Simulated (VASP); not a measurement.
# LaMg2Pd (Cmcm) in VASP: single point with r2SCAN

Aim: the single point of LaMg2Pd with r2SCAN.

Everything below comes from runs of VASP 6.6.1. Logs are shortened: lines on timing, memory, paths and dates and some standing lists are left out, and cuts for length are marked.

## 1. The cell of the first run

The structure is orthorhombic, space group Cmcm (No. 63). The conventional cell has a = 4.354 Å, b = 10.492 Å, c = 8.322 Å, α = 90.00°, β = 90.00°, γ = 90.00°. La (site symmetry m2m) has 3 Pd at 2.96 to 3.16 Å and 10 Mg at 3.41 to 3.53 Å within 3.9 Å. Within 3.7 Å of Mg (site symmetry m) lie 3 Pd at 2.81 to 2.85 Å and 4 Mg at 3.10 to 3.36 Å and 5 La at 3.41 to 3.53 Å. Within 3.7 Å of Pd (site symmetry m2m) lie 6 Mg at 2.81 to 2.85 Å and 3 La at 2.96 to 3.16 Å.

## 2. Single point, r2SCAN

Contents of POSCAR:

```
LaMg2Pd
1.0
   -8.7075736231      0.0000000000      0.0000000000
    4.3537868116      0.0000000000     -8.3218486002
    0.0000000000    -10.4915238040      0.0000000000
La Mg Pd
8 16 8
Direct
    0.1250000000      0.2500000000      0.4401965274
    0.8750000000      0.2500000000      0.9401965274
    0.6250000000      0.2500000000      0.4401965274
    0.3750000000      0.2500000000      0.9401965274
    0.3750000000      0.7500000000      0.5598034726
    0.1250000000      0.7500000000      0.0598034726
    0.8750000000      0.7500000000      0.5598034726
    0.6250000000      0.7500000000      0.0598034726
    0.0272820280      0.0545640561      0.1543526982
    0.7772820280      0.0545640561      0.6543526982
    0.5272820280      0.0545640561      0.1543526982
    0.2772820280      0.0545640561      0.6543526982
    0.4727179720      0.9454359439      0.8456473018
    0.2227179720      0.9454359439      0.3456473018
    0.9727179720      0.9454359439      0.8456473018
    0.7227179720      0.9454359439      0.3456473018
    0.2772820280      0.5545640561      0.8456473018
    0.0272820280      0.5545640561      0.3456473018
    0.7772820280      0.5545640561      0.8456473018
    0.5272820280      0.5545640561      0.3456473018
    0.2227179720      0.4454359439      0.1543526982
    0.9727179720      0.4454359439      0.6543526982
    0.7227179720      0.4454359439      0.1543526982
    0.4727179720      0.4454359439      0.6543526982
    0.1250000000      0.2500000000      0.7223851988
    0.8750000000      0.2500000000      0.2223851988
    0.6250000000      0.2500000000      0.7223851988
    0.3750000000      0.2500000000      0.2223851988
    0.3750000000      0.7500000000      0.2776148012
    0.1250000000      0.7500000000      0.7776148012
    0.8750000000      0.7500000000      0.2776148012
    0.6250000000      0.7500000000      0.7776148012
```

Contents of INCAR.step1:

```
PREC = Accurate ; ENCUT = 520
ISMEAR = 0 ; SIGMA = 0.05
LREAL = Auto ; LASPH = True
NELM = 60 ; NBANDS = 122
GGA = PE ; ALGO = Normal
EDIFF = 1E-4 ; LWAVE = True
LCHARG = False ; KPAR = 4
```

Contents of INCAR.step2:

```
PREC = Accurate ; ENCUT = 520
EDIFF = 1E-7 ; ISMEAR = 0
SIGMA = 0.05 ; LREAL = Auto
LASPH = True ; NELM = 60
ALGO = Normal ; ISIF = 2
LWAVE = False ; LCHARG = False
METAGGA = R2SCAN ; LMIXTAU = True
NBANDS = 122 ; ISTART = 1
KPAR = 4
```

Contents of KPOINTS:

```
Automatic mesh
0
Gamma
  3 3 2
  0 0 0.5
```

Potentials or basis: VASP PAW PBE potentials, release 64 (La, Mg, Pd).

Started as:

```console
cat potpaw_PBE.64/La/POTCAR potpaw_PBE.64/Mg/POTCAR potpaw_PBE.64/Pd/POTCAR > POTCAR
cp INCAR.step1 INCAR
mpirun -np 4 vasp_std > vasp.out
cp INCAR.step2 INCAR
mpirun -np 4 vasp_std > vasp.out
```

OUTCAR:

```text
PREC = Accurate
   ENCUT = 520
   EDIFF = 1E-7
   ISMEAR = 0
   LREAL = Auto
   LASPH = True
   NELM = 60
   ISIF = 2
   METAGGA = R2SCAN
   ISTART = 1

 ion  position               nearest neighbor table
   1  0.125  0.250  0.440-  25 2.96  26 3.16  28 3.16  21 3.41   9 3.41  16 3.49  20 3.49  18 3.49
                            14 3.49  22 3.53  12 3.53  24 3.53  10 3.53
   2  0.875  0.250  0.940-  26 2.96  25 3.16  27 3.16  22 3.41  10 3.41  13 3.49  17 3.49  15 3.49
                            19 3.49  23 3.53   9 3.53  21 3.53  11 3.53
   3  0.625  0.250  0.440-  27 2.96  26 3.16  28 3.16  23 3.41  11 3.41  14 3.49  18 3.49  16 3.49
                            20 3.49  24 3.53  10 3.53  22 3.53  12 3.53
   4  0.375  0.250  0.940-  28 2.96  27 3.16  25 3.16  24 3.41  12 3.41  15 3.49  19 3.49  17 3.49
                            13 3.49  11 3.53  21 3.53   9 3.53  23 3.53
   5  0.375  0.750  0.560-  29 2.96  30 3.16  32 3.16  17 3.41  13 3.41  22 3.49  10 3.49  24 3.49
                            12 3.49  20 3.53  14 3.53  16 3.53  18 3.53
   6  0.125  0.750  0.060-  30 2.96  29 3.16  31 3.16  18 3.41  14 3.41  23 3.49  11 3.49   9 3.49
                            21 3.49  15 3.53  17 3.53  19 3.53  13 3.53
   7  0.875  0.750  0.560-  31 2.96  30 3.16  32 3.16  19 3.41  15 3.41  24 3.49  12 3.49  10 3.49
                            22 3.49  16 3.53  18 3.53  20 3.53  14 3.53
   8  0.625  0.750  0.060-  32 2.96  31 3.16  29 3.16  20 3.41  16 3.41  21 3.49   9 3.49  23 3.49
                            11 3.49  13 3.53  19 3.53  17 3.53  15 3.53
   9  0.027  0.055  0.154-  26 2.81  28 2.81  31 2.85  16 3.10  14 3.10  21 3.25  15 3.36   1 3.41
[... 55 lines left out ...]
 A1 = (  -4.3537868116,   0.0000000000,   8.3218486002)
 A2 = (  -4.3537868115,   0.0000000000,  -8.3218486002)
 A3 = (   0.0000000000, -10.4915238040,   0.0000000000)

Analysis of symmetry for initial positions (statically):
=====================================================================
 Subroutine PRICEL returns following result:

  LATTYP: Found a base centered orthorhombic cell.
 ALAT       =     4.3537868116
 B/A-ratio  =     2.4097467924
 C/A-ratio  =     1.9114047059

  Lattice vectors:

 A1 = (  -2.1768934058,  -5.2457619020,   0.0000000000)
 A2 = (  -2.1768934058,   5.2457619020,   0.0000000000)
 A3 = (   0.0000000001,   0.0000000000,  -8.3218486002)

   4 primitive cells build up your supercell.

 Routine SETGRP: Setting up the symmetry group for a
 base centered orthorhombic supercell.

 Subroutine GETGRP returns: Found  8 space group operations
 (whereof  4 operations were pure point group operations)
 out of a pool of  8 trial point group operations.

The static configuration has the point symmetry C_2h.
 The point group associated with its full space group is D_2h.

Analysis of symmetry for dynamics (positions and initial velocities):
=====================================================================
 Subroutine PRICEL returns following result:

  LATTYP: Found a base centered orthorhombic cell.
 ALAT       =     4.3537868116
 B/A-ratio  =     2.4097467924
 C/A-ratio  =     1.9114047059

  Lattice vectors:

 A1 = (  -2.1768934058,  -5.2457619020,   0.0000000000)
 A2 = (  -2.1768934058,   5.2457619020,   0.0000000000)
 A3 = (   0.0000000001,   0.0000000000,  -8.3218486002)

   4 primitive cells build up your supercell.

 Routine SETGRP: Setting up the symmetry group for a
 base centered orthorhombic supercell.

 Subroutine GETGRP returns: Found  8 space group operations
 (whereof  4 operations were pure point group operations)
 out of a pool of  8 trial point group operations.

The dynamic configuration has the point symmetry C_2h.
 The point group associated with its full space group is D_2h.

 Subroutine INISYM returns: Found  8 space group operations
 (whereof  4 operations are pure point group operations),
 and found     4 'primitive' translations

----------------------------------------------------------------------------------------

                                     Primitive cell

  volume of cell :     190.0621

  direct lattice vectors                    reciprocal lattice vectors
    -2.176893406 -5.245761902  0.000000000    -0.229685109 -0.095315039 -0.000000000
    -2.176893406  5.245761902  0.000000000    -0.229685109  0.095315039 -0.000000000
     0.000000000  0.000000000 -8.321848600     0.000000000  0.000000000 -0.120165608

  length of vectors
     5.679514313  5.679514313  8.321848600     0.248676911  0.248676911  0.120165608

  position of ions in fractional coordinates (direct lattice)
     0.440196527  0.559803473  0.250000000
     0.559803473  0.440196527  0.750000000
     0.154352698  0.845647302  0.054564056
     0.845647302  0.154352698  0.945435944
     0.845647302  0.154352698  0.554564056
     0.154352698  0.845647302  0.445435944
     0.722385199  0.277614801  0.250000000
     0.277614801  0.722385199  0.750000000

  ion indices of the primitive-cell ions
   primitive index   ion index
                 1           1
                 2           5
                 3          12
                 4          14
                 5          18
                 6          22
                 7          25
                 8          29

----------------------------------------------------------------------------------------

 KPOINTS: Automatic mesh

Automatic generation of k-mesh.
 Grid dimensions read from file:
 generate k-points for:    3    3    2

 Generating k-lattice:

  Cartesian coordinates                     Fractional coordinates (reciprocal lattice)
    -0.038280852  0.000000000 -0.020027601     0.333333333 -0.000000000  0.000000000
     0.000000000  0.000000000 -0.040055203     0.000000000  0.333333333  0.000000000
     0.000000000 -0.047657519  0.000000000     0.000000000  0.000000000  0.500000000

  Length of vectors
     0.043203338  0.040055203  0.047657519

  Shift w.r.t. Gamma in fractional coordinates (k-lattice)
     0.000000000  0.000000000  0.500000000

 Subroutine IBZKPT returns following result:
 ===========================================

 Found      4 irreducible k-points:

 Following reciprocal coordinates:
            Coordinates               Weight
  0.000000  0.000000  0.250000      2.000000
  0.333333  0.000000  0.250000      8.000000
  0.000000  0.333333  0.250000      4.000000
  0.333333  0.333333  0.250000      4.000000
   k-points           NKPTS =      4   k-points in BZ     NKDIM =      4   number of bands    NBANDS=    122
   number of dos      NEDOS =    301   number of ions     NIONS =     32
   total plane-waves  NPLWV = 392000
   dimension x,y,z NGX =    70 NGY =   70 NGZ =   80
   dimension x,y,z NGXF=   140 NGYF=  140 NGZF=  160
   ions per type =               8  16   8
   NGX,Y,Z   is equivalent  to a cutoff of  13.36, 12.39, 12.68 a.u.
   NGXF,Y,Z  is equivalent  to a cutoff of  26.73, 24.78, 25.35 a.u.
 SYSTEM =  unknown system
   PREC   = accura    normal or accurate (medium, high low for compatibility)
   ISTART =      1    job   : 0-new  1-cont  2-samecut
   ICHARG =      0    charge: 1-file 2-atom 10-const
   ISPIN  =      1    spin polarized calculation?
   LNONCOLLINEAR =      F non collinear calculations
   LSORBIT =      F    spin-orbit coupling
   LASPH  =      T    aspherical Exc in radial PAW
   ENCUT  =  520.0 eV  38.22 Ry    6.18 a.u.  16.19 17.46 19.51*2*pi/ulx,y,z
   NELM   =     60;   NELMIN=  2; NELMDL=  0     # of ELM steps
   EDIFF  = 0.1E-06   stopping-criterion for ELM
   LREAL  =      T    real-space projection
   EDIFFG = 0.1E-05   stopping-criterion for IOM
   NSW    =      0    number of steps for IOM
   IBRION =     -1    ionic relax: 0-MD 1-quasi-New 2-CG
   NFREE  =      0    steps in history (QN), initial steepest desc. (CG)
   ISIF   =      2    stress and relaxation
   ISYM   =      2    0-nonsym 1-usesym 2-fastsym
   POTIM  = 0.5000    time-step for ionic-motion
   TEBEG  =    0.0;   TEEND  =   0.0 temperature during run
   PSTRESS=    0.0 pullay stress
   NELECT =     200.0000    total number of electrons
   NUPDOWN=      -1.0000    fix difference up-down
   EMIN   =  10.00;   EMAX   =-10.00  energy-range for DOS
   EFERMI =   0.00;   METHOD = LEGACY
   ISMEAR =     0;   SIGMA  =   0.05  broadening in eV -4-tet -1-fermi 0-gaus
   EFERMI_NEDOS =   21; number of points for ismear=-14 and -15
   IALGO  =     38    algorithm
   IMIX   =      4    mixing-type and parameters
     AMIX     =   0.40;   BMIX     =  1.00
     AMIX_MAG =   1.60;   BMIX_MAG =  1.00
  volume/ion in A,a.u.               =      23.76       160.33
  Fermi-wavevector in a.u.,A,eV,Ry     =   1.048978  1.982281 14.971232  1.100355
  Thomas-Fermi vector in A             =   2.183922
   LORBIT       =      0    0 simple, 1 ext, 2 COOP (PROOUT), +10 PAW based schemes
   METAGGA = R2SCAN    functional components
   LHFCALC =     F    Hartree Fock is set to
   AEXX    =    0.0000 exact exchange contribution
   IVDW    =     0    specifies the selected vdW correction
   LEPSILON=     F    determine dielectric tensor
   LRPA    =     F    only Hartree local field effects (RPA)
 non-spin polarized calculation
 Gauss-broadening in eV      SIGMA  =   0.05
  energy-cutoff  :      520.00
  volume of cell :      760.25
 maximum number of plane-waves:     20487
 NGX is ok and might be reduce to    70
   NGX = 33   NGY = 35   NGZ = 39

 number of electron     199.9999955 magnetization

 Free energy of the ion-electron system (eV)
  ---------------------------------------------------
  ext. energy  EPLUGINS =         0.00000000
  ---------------------------------------------------
  free energy    TOTEN  =      -505.50361566 eV

  energy without entropy =     -505.48259481  energy(sigma->0) =     -505.49310523

 E-fermi :   5.9606     XC(G=0): -10.3698

 val. band max:        5.8375388391   @ k =   0.3333   0.0000   0.2500
 cond. band min:       5.9795322401   @ k =   0.3333   0.3333   0.2500
 fundamental gap:      0.1419934010
 Fermi energy:         5.9605998552

 k-point     1 :       0.0000    0.0000    0.2500
  band No.  band energies     occupation
      1     -28.1965      2.00000
      2     -28.1946      2.00000
      3     -28.1844      2.00000
      4     -28.1829      2.00000
      5     -28.1780      2.00000
      6     -28.1780      2.00000
[... 449 lines left out ...]
    111       6.7734      0.00000
    112       6.9619      0.00000
 [bands above 112 left out]

------------------------ aborting loop because EDIFF is reached ----------------------------------------

  FORCE on cell =-STRESS in cart. coord.  units (eV):
  Direction    XX          YY          ZZ          XY          YZ          ZX
  --------------------------------------------------------------------------------------
  -------------------------------------------------------------------------------------
  Total       -0.3823625     -0.5426249     -0.8739140      0.0000000     -0.0000000      0.0000000
  in kB       -0.8058057     -1.1435489     -1.8417206      0.0000000     -0.0000000      0.0000000
  external PRESSURE =      -1.2636918 kB  Pullay stress =       0.0000000 kB

 VOLUME and BASIS-vectors are now :
 -----------------------------------------------------------------------------
  energy-cutoff  :      520.00
  volume of cell :      760.25
      direct lattice vectors                 reciprocal lattice vectors
    -8.707573623  0.000000000  0.000000000    -0.114842555  0.000000000 -0.060082804
     4.353786812  0.000000000 -8.321848600     0.000000000  0.000000000 -0.120165608
     0.000000000-10.491523804  0.000000000     0.000000000 -0.095315039  0.000000000

 POSITION                                       TOTAL-FORCE (eV/Angst)
 -----------------------------------------------------------------------------------
      0.00000     -4.61833     -2.08046        -0.000000     -0.033084     -0.000000
     -6.53068     -9.86409     -2.08046        -0.000000     -0.033084     -0.000000
     -4.35379     -4.61833     -2.08046        -0.000000     -0.033084     -0.000000
     -2.17689     -9.86409     -2.08046         0.000000     -0.033084     -0.000000
      0.00000     -5.87319     -6.24139        -0.000000      0.033084     -0.000000
      2.17689     -0.62743     -6.24139         0.000000      0.033084     -0.000000
[... 24 lines left out ...]
     -4.35379     -2.91260     -6.24139         0.000000     -0.015719     -0.000000
     -2.17689     -8.15836     -6.24139         0.000000     -0.015719     -0.000000
 -----------------------------------------------------------------------------------
    total drift:                                0.000000     -0.000000     -0.000000

  FREE ENERGIE OF THE ION-ELECTRON SYSTEM (eV)
  ---------------------------------------------------
  free  energy   TOTEN  =      -505.5036156586 eV

  energy  without entropy=     -505.4825948107  energy(sigma->0) =     -505.49310523
```

Wall time 35 min (4 MPI ranks of Intel Xeon Platinum 8488C (Sapphire Rapids), shared host); peak memory 1.1 GiB.

What came out:

```
Free energy            : -505.5036 eV
Pressure               : -0.1 GPa
Largest force          : 0.033 eV/Å
Band gap on the k mesh : zero (filled and empty bands touch)
```

Forces on the atoms (eV/Å):
```
La   0.000 -0.033  0.000
La   0.000 -0.033  0.000
La   0.000 -0.033  0.000
La   0.000 -0.033  0.000
La   0.000  0.033  0.000
La   0.000  0.033  0.000
La   0.000  0.033  0.000
La   0.000  0.033  0.000
Mg   0.000 -0.015 -0.025
Mg   0.000 -0.015 -0.025
Mg   0.000 -0.015 -0.025
Mg   0.000 -0.015 -0.025
Mg   0.000  0.015  0.025
Mg   0.000  0.015  0.025
Mg   0.000  0.015  0.025
Mg   0.000  0.015  0.025
Mg   0.000  0.015 -0.025
Mg   0.000  0.015 -0.025
Mg   0.000  0.015 -0.025
Mg   0.000  0.015 -0.025
Mg   0.000 -0.015  0.025
Mg   0.000 -0.015  0.025
Mg   0.000 -0.015  0.025
Mg   0.000 -0.015  0.025
Pd   0.000  0.016  0.000
Pd   0.000  0.016  0.000
Pd   0.000  0.016  0.000
Pd   0.000  0.016  0.000
Pd   0.000 -0.016  0.000
Pd   0.000 -0.016  0.000
Pd   0.000 -0.016  0.000
Pd   0.000 -0.016  0.000
```

Levels at points of the mesh, in eV from the Fermi level:
```tsv
k point	band 96	band 97	band 98	band 99	band 100	band 101	band 102	band 103	band 104	band 105
(0.00, 0.00, 0.25)	-0.75	-0.75	-0.75	-0.30	-0.19	0.19	0.31	0.38	0.81	0.81
```

Caveat: the PAW data sets were made with another functional, which shifts forces and pressure a little; spin-orbit coupling is left out, which moves the levels of the heavy elements.

The gap in the log of VASP goes by the Fermi energy; the results here count the filled bands.